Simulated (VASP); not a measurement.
# Zn3Ni (I4/mmm) in VASP: single point with PBEsol

Aim: the single point of Zn3Ni with PBEsol.

Program: VASP 6.6.1. These are calculated values, not measurements. Logs are shortened: lines on timing, memory, paths and dates and some standing lists are left out, and cuts for length are marked.

### Step 1. The crystal as given

The structure is tetragonal, space group I4/mmm (No. 139). Conventional cell: a = 3.598 Å, b = 3.598 Å, c = 7.685 Å, α = 90.00°, β = 90.00°, γ = 90.00°. Zn (site symmetry -4m2) is surrounded by 8 Zn at 2.54 to 2.63 Å and 4 Ni at 2.63 Å. Zn (site symmetry 4/mmm) has 4 Ni at 2.54 Å and 8 Zn at 2.63 Å as nearest neighbours. Ni (site symmetry 4/mmm) has 12 Zn at 2.54 to 2.63 Å as nearest neighbours.

The cell comes from a database or a generator and needn't be the stable form of this composition.

### Step 2. Single point, PBEsol

INCAR reads:

```
PREC = Accurate ; ENCUT = 520
EDIFF = 1E-7 ; ISMEAR = 0
SIGMA = 0.1 ; LREAL = False
LASPH = True ; NELM = 100
ALGO = Normal ; ISIF = 2
LWAVE = False ; LCHARG = True
GGA = PS ; LELF = True
LVHAR = True ; NBANDS = 31
```

KPOINTS reads:

```
Automatic mesh
0
Gamma
  16 16 16
```

POSCAR reads:

```
Zn3Ni
1.0
   -1.7989173963      1.7989173963      3.8425486609
    1.7989173963     -1.7989173963      3.8425486609
    1.7989173963      1.7989173963     -3.8425486609
Zn Ni
3 1
Direct
    0.7500000000      0.2500000000      0.5000000000
    0.2500000000      0.7500000000      0.5000000000
    0.5000000000      0.5000000000      0.0000000000
    0.0000000000      0.0000000000      0.0000000000
```

Potentials or basis: VASP PAW PBE potentials, release 64 (Zn, Ni).

Started as:

```
$ cat potpaw_PBE.64/Zn/POTCAR potpaw_PBE.64/Ni/POTCAR > POTCAR
$ mpirun -np 1 vasp_std > vasp.out
```

OUTCAR:

```text
PREC = Accurate
   ENCUT = 520
   EDIFF = 1E-7
   ISMEAR = 0
   LREAL = False
   LASPH = True
   NELM = 100
   ISIF = 2
   GGA = PS

 ion  position               nearest neighbor table
   1  0.750  0.250  0.500-   2 2.54   2 2.54   2 2.54   2 2.54   3 2.63   3 2.63   4 2.63   4 2.63
                             4 2.63   3 2.63   4 2.63   3 2.63
   2  0.250  0.750  0.500-   1 2.54   1 2.54   1 2.54   1 2.54   4 2.63   4 2.63   3 2.63   3 2.63
                             4 2.63   3 2.63   4 2.63   3 2.63
   3  0.500  0.500  0.000-   4 2.54   4 2.54   4 2.54   4 2.54   2 2.63   2 2.63   1 2.63   1 2.63
                             2 2.63   1 2.63   2 2.63   1 2.63
   4  0.000  0.000  0.000-   3 2.54   3 2.54   3 2.54   3 2.54   1 2.63   1 2.63   2 2.63   2 2.63
                             2 2.63   1 2.63   2 2.63   1 2.63

  LATTYP: Found a body centered tetragonal cell.
 ALAT       =     3.5978347926
 C/A-ratio  =     2.1360339662

  Lattice vectors:

 A1 = (  -1.7989173963,   1.7989173963,   3.8425486609)
 A2 = (   1.7989173963,  -1.7989173963,   3.8425486609)
 A3 = (   1.7989173963,   1.7989173963,  -3.8425486609)

Analysis of symmetry for initial positions (statically):
=====================================================================
 Subroutine PRICEL returns:
 Original cell was already a primitive cell.

 Routine SETGRP: Setting up the symmetry group for a
 body centered tetragonal supercell.

 Subroutine GETGRP returns: Found 16 space group operations
 (whereof 16 operations were pure point group operations)
 out of a pool of 16 trial point group operations.

The static configuration has the point symmetry D_4h.

Analysis of symmetry for dynamics (positions and initial velocities):
=====================================================================
 Subroutine PRICEL returns:
 Original cell was already a primitive cell.

 Routine SETGRP: Setting up the symmetry group for a
 body centered tetragonal supercell.

 Subroutine GETGRP returns: Found 16 space group operations
 (whereof 16 operations were pure point group operations)
 out of a pool of 16 trial point group operations.

The dynamic configuration has the point symmetry D_4h.

 Subroutine INISYM returns: Found 16 space group operations
 (whereof 16 operations are pure point group operations),
 and found     1 'primitive' translations

----------------------------------------------------------------------------------------

                                     Primitive cell

  volume of cell :      49.7395

  direct lattice vectors                    reciprocal lattice vectors
    -1.798917396  1.798917396  3.842548661     0.000000000  0.277944947  0.130121970
     1.798917396 -1.798917396  3.842548661     0.277944947  0.000000000  0.130121970
     1.798917396  1.798917396 -3.842548661     0.277944947  0.277944947  0.000000000

  length of vectors
     4.608404041  4.608404041  4.608404041     0.306895944  0.306895944  0.393073513

  position of ions in fractional coordinates (direct lattice)
     0.750000000  0.250000000  0.500000000
     0.250000000  0.750000000  0.500000000
     0.500000000  0.500000000  0.000000000
     0.000000000  0.000000000  0.000000000

  ion indices of the primitive-cell ions
   primitive index   ion index
                 1           1
                 2           2
                 3           3
                 4           4

----------------------------------------------------------------------------------------

 KPOINTS: Automatic mesh

Automatic generation of k-mesh.
 Grid dimensions read from file:
 generate k-points for:   16   16   16

 Generating k-lattice:

  Cartesian coordinates                     Fractional coordinates (reciprocal lattice)
     0.000000000  0.017371559  0.008132623     0.062500000  0.000000000  0.000000000
     0.017371559  0.000000000  0.008132623     0.000000000  0.062500000  0.000000000
     0.017371559  0.017371559  0.000000000     0.000000000  0.000000000  0.062500000

  Length of vectors
     0.019180996  0.019180996  0.024567095

  Shift w.r.t. Gamma in fractional coordinates (k-lattice)
     0.000000000  0.000000000  0.000000000

 Subroutine IBZKPT returns following result:
 ===========================================

 Found    349 irreducible k-points:

 Following reciprocal coordinates:
            Coordinates               Weight
  0.000000  0.000000  0.000000      1.000000
  0.062500  0.000000  0.000000      8.000000
  0.125000  0.000000  0.000000      8.000000
  0.187500  0.000000  0.000000      8.000000
  0.250000  0.000000  0.000000      8.000000
  0.312500  0.000000  0.000000      8.000000
[... 16 lines left out ...]
 -0.125000  0.062500  0.000000     16.000000
 -0.062500  0.062500  0.000000      4.000000
 [... further k-points ...]
   k-points           NKPTS =    349   k-points in BZ     NKDIM =    349   number of bands    NBANDS=     31
   number of dos      NEDOS =    301   number of ions     NIONS =      4
   total plane-waves  NPLWV =  46656
   dimension x,y,z NGX =    36 NGY =   36 NGZ =   36
   dimension x,y,z NGXF=    72 NGYF=   72 NGZF=   72
   ions per type =               3   1
   NGX,Y,Z   is equivalent  to a cutoff of  12.99, 12.99, 12.99 a.u.
   NGXF,Y,Z  is equivalent  to a cutoff of  25.97, 25.97, 25.97 a.u.
 SYSTEM =  unknown system
   PREC   = accura    normal or accurate (medium, high low for compatibility)
   ISTART =      0    job   : 0-new  1-cont  2-samecut
   ICHARG =      2    charge: 1-file 2-atom 10-const
   ISPIN  =      1    spin polarized calculation?
   LNONCOLLINEAR =      F non collinear calculations
   LSORBIT =      F    spin-orbit coupling
   LASPH  =      T    aspherical Exc in radial PAW
   ENCUT  =  520.0 eV  38.22 Ry    6.18 a.u.   8.57  8.57  8.57*2*pi/ulx,y,z
   NELM   =    100;   NELMIN=  2; NELMDL= -5     # of ELM steps
   EDIFF  = 0.1E-06   stopping-criterion for ELM
   LREAL  =      F    real-space projection
   EDIFFG = 0.1E-05   stopping-criterion for IOM
   NSW    =      0    number of steps for IOM
   IBRION =     -1    ionic relax: 0-MD 1-quasi-New 2-CG
   NFREE  =      0    steps in history (QN), initial steepest desc. (CG)
   ISIF   =      2    stress and relaxation
   ISYM   =      2    0-nonsym 1-usesym 2-fastsym
   POTIM  = 0.5000    time-step for ionic-motion
   TEBEG  =    0.0;   TEEND  =   0.0 temperature during run
   PSTRESS=    0.0 pullay stress
   NELECT =      46.0000    total number of electrons
   NUPDOWN=      -1.0000    fix difference up-down
   EMIN   =  10.00;   EMAX   =-10.00  energy-range for DOS
   EFERMI =   0.00;   METHOD = LEGACY
   ISMEAR =     0;   SIGMA  =   0.10  broadening in eV -4-tet -1-fermi 0-gaus
   EFERMI_NEDOS =   21; number of points for ismear=-14 and -15
   IALGO  =     38    algorithm
   IMIX   =      4    mixing-type and parameters
     AMIX     =   0.40;   BMIX     =  1.00
     AMIX_MAG =   1.60;   BMIX_MAG =  1.00
  volume/ion in A,a.u.               =      12.43        83.91
  Fermi-wavevector in a.u.,A,eV,Ry     =   1.594998  3.014109 34.613479  2.544019
  Thomas-Fermi vector in A             =   2.692985
   LORBIT       =      0    0 simple, 1 ext, 2 COOP (PROOUT), +10 PAW based schemes
   GGA     = PS    functional components
   LHFCALC =     F    Hartree Fock is set to
   AEXX    =    0.0000 exact exchange contribution
   IVDW    =     0    specifies the selected vdW correction
   LEPSILON=     F    determine dielectric tensor
   LRPA    =     F    only Hartree local field effects (RPA)
 non-spin polarized calculation
 Gauss-broadening in eV      SIGMA  =   0.10
  energy-cutoff  :      520.00
  volume of cell :       49.74
 maximum number of plane-waves:      1362
   NGX = 17   NGY = 17   NGZ = 17

 number of electron      45.9999994 magnetization

 Free energy of the ion-electron system (eV)
  ---------------------------------------------------
  ext. energy  EPLUGINS =         0.00000000
  ---------------------------------------------------
  free energy    TOTEN  =       -11.62424404 eV

  energy without entropy =      -11.61797210  energy(sigma->0) =      -11.62110807

 E-fermi :   4.8952     XC(G=0): -12.7649

 val. band max:        4.8921406665   @ k =  -0.1875   0.2500   0.0625
 cond. band min:       4.8993534418   @ k =  -0.4375  -0.4375   0.3750
 fundamental gap:      0.0072127753
 Fermi energy:         4.8952235192

 k-point     1 :       0.0000    0.0000    0.0000
  band No.  band energies     occupation
      1      -6.0045      2.00000
      2      -3.4677      2.00000
      3      -3.4429      2.00000
      4      -3.3869      2.00000
      5      -2.8765      2.00000
      6      -2.8765      2.00000
[... 23 lines left out ...]
     30      11.7814      0.00000
     31      12.3031      0.00000

 k-point     2 :       0.0625    0.0000    0.0000
  band No.  band energies     occupation
      1      -5.9469      2.00000
      2      -3.4552      2.00000
      3      -3.4310      2.00000
      4      -3.3726      2.00000
      5      -2.8987      2.00000
      6      -2.8918      2.00000
[... 23 lines left out ...]
     30      12.0191      0.00000
     31      12.7983      0.00000

 k-point     3 :       0.1250    0.0000    0.0000
  band No.  band energies     occupation
      1      -5.7755      2.00000
      2      -3.4199      2.00000
      3      -3.3958      2.00000
      4      -3.3302      2.00000
      5      -2.9428      2.00000
      6      -2.9242      2.00000
[... 23 lines left out ...]
     30      12.6853      0.00000
     31      14.1888      0.00000

 k-point     4 :       0.1875    0.0000    0.0000
  band No.  band energies     occupation
      1      -5.4943      2.00000
      2      -3.3674      2.00000
      3      -3.3380      2.00000
      4      -3.2619      2.00000
      5      -2.9833      2.00000
      6      -2.9580      2.00000
[... 635 lines left out ...]
     30      13.5538      0.00000
     31      14.2759      0.00000

 k-point    23 :      -0.1250    0.0625    0.0000
  band No.  band energies     occupation
      1      -5.7591      2.00000
      2      -3.4155      2.00000
      3      -3.3755      2.00000
      4      -3.3176      2.00000
      5      -2.9387      2.00000
      6      -2.8607      2.00000
[... 23 lines left out ...]
     30      12.8530      0.00000
     31      14.0868      0.00000

 k-point    24 :      -0.0625    0.0625    0.0000
  band No.  band energies     occupation
      1      -5.9099      2.00000
      2      -3.4445      2.00000
      3      -3.4171      2.00000
      4      -3.3591      2.00000
      5      -2.9017      2.00000
      6      -2.8555      2.00000
[... 23 lines left out ...]
     30      12.4632      0.00000
     31      12.9253      0.00000

 [... further k-points ...]

------------------------ aborting loop because EDIFF is reached ----------------------------------------

  FORCE on cell =-STRESS in cart. coord.  units (eV):
  Direction    XX          YY          ZZ          XY          YZ          ZX
  --------------------------------------------------------------------------------------
  -------------------------------------------------------------------------------------
  Total        0.1979281      0.1979281      0.1863389      0.0000000      0.0000000      0.0000000
  in kB        6.3755284      6.3755284      6.0022245      0.0000000      0.0000000      0.0000000
  external PRESSURE =       6.2510937 kB  Pullay stress =       0.0000000 kB

 VOLUME and BASIS-vectors are now :
 -----------------------------------------------------------------------------
  energy-cutoff  :      520.00
  volume of cell :       49.74
      direct lattice vectors                 reciprocal lattice vectors
    -1.798917396  1.798917396  3.842548661     0.000000000  0.277944947  0.130121970
     1.798917396 -1.798917396  3.842548661     0.277944947  0.000000000  0.130121970
     1.798917396  1.798917396 -3.842548661     0.277944947  0.277944947  0.000000000

 POSITION                                       TOTAL-FORCE (eV/Angst)
 -----------------------------------------------------------------------------------
      0.00000      1.79892      1.92127         0.000000     -0.000000     -0.000000
      1.79892      0.00000      1.92127        -0.000000      0.000000      0.000000
      0.00000      0.00000      3.84255        -0.000000     -0.000000     -0.000000
      0.00000      0.00000      0.00000        -0.000000     -0.000000     -0.000000
 -----------------------------------------------------------------------------------
    total drift:                               -0.000000      0.000000      0.000000

  FREE ENERGIE OF THE ION-ELECTRON SYSTEM (eV)
  ---------------------------------------------------
  free  energy   TOTEN  =       -11.6242440385 eV

  energy  without entropy=      -11.6179720994  energy(sigma->0) =      -11.62110807
```

It took 9.9 min on 1 thread of Intel Xeon Platinum 8375C at 2.90GHz (Ice Lake), shared host; peak memory 0.56 GiB.

Results:

* Free energy: -11.6242 eV
* Pressure: 0.6 GPa
* Band gap on the k mesh: none (metal or under the smearing width)

Levels at points of the mesh, in eV from the Fermi level:
| k point | band 20 | band 21 | band 22 | band 23 | band 24 | band 25 | band 26 | band 27 |
| --- | --- | --- | --- | --- | --- | --- | --- | --- |
| (0.00, 0.00, 0.00) | -1.90 | -1.26 | -1.17 | 3.38 | 3.87 | 3.87 | 4.16 | 4.16 |
| (0.50, 0.00, 0.00) | -1.63 | -1.53 | -1.19 | -0.86 | 0.80 | 5.28 | 5.33 | 6.63 |
| (0.50, 0.50, 0.00) | -2.34 | -1.89 | -1.88 | -1.21 | -0.62 | 1.25 | 1.68 | 6.61 |
| (0.50, 0.50, 0.50) | -1.40 | -1.40 | -1.28 | 0.09 | 0.09 | 4.87 | 5.12 | 10.01 |

Caveat: the PAW data sets were made with another functional, which shifts forces and pressure a little.
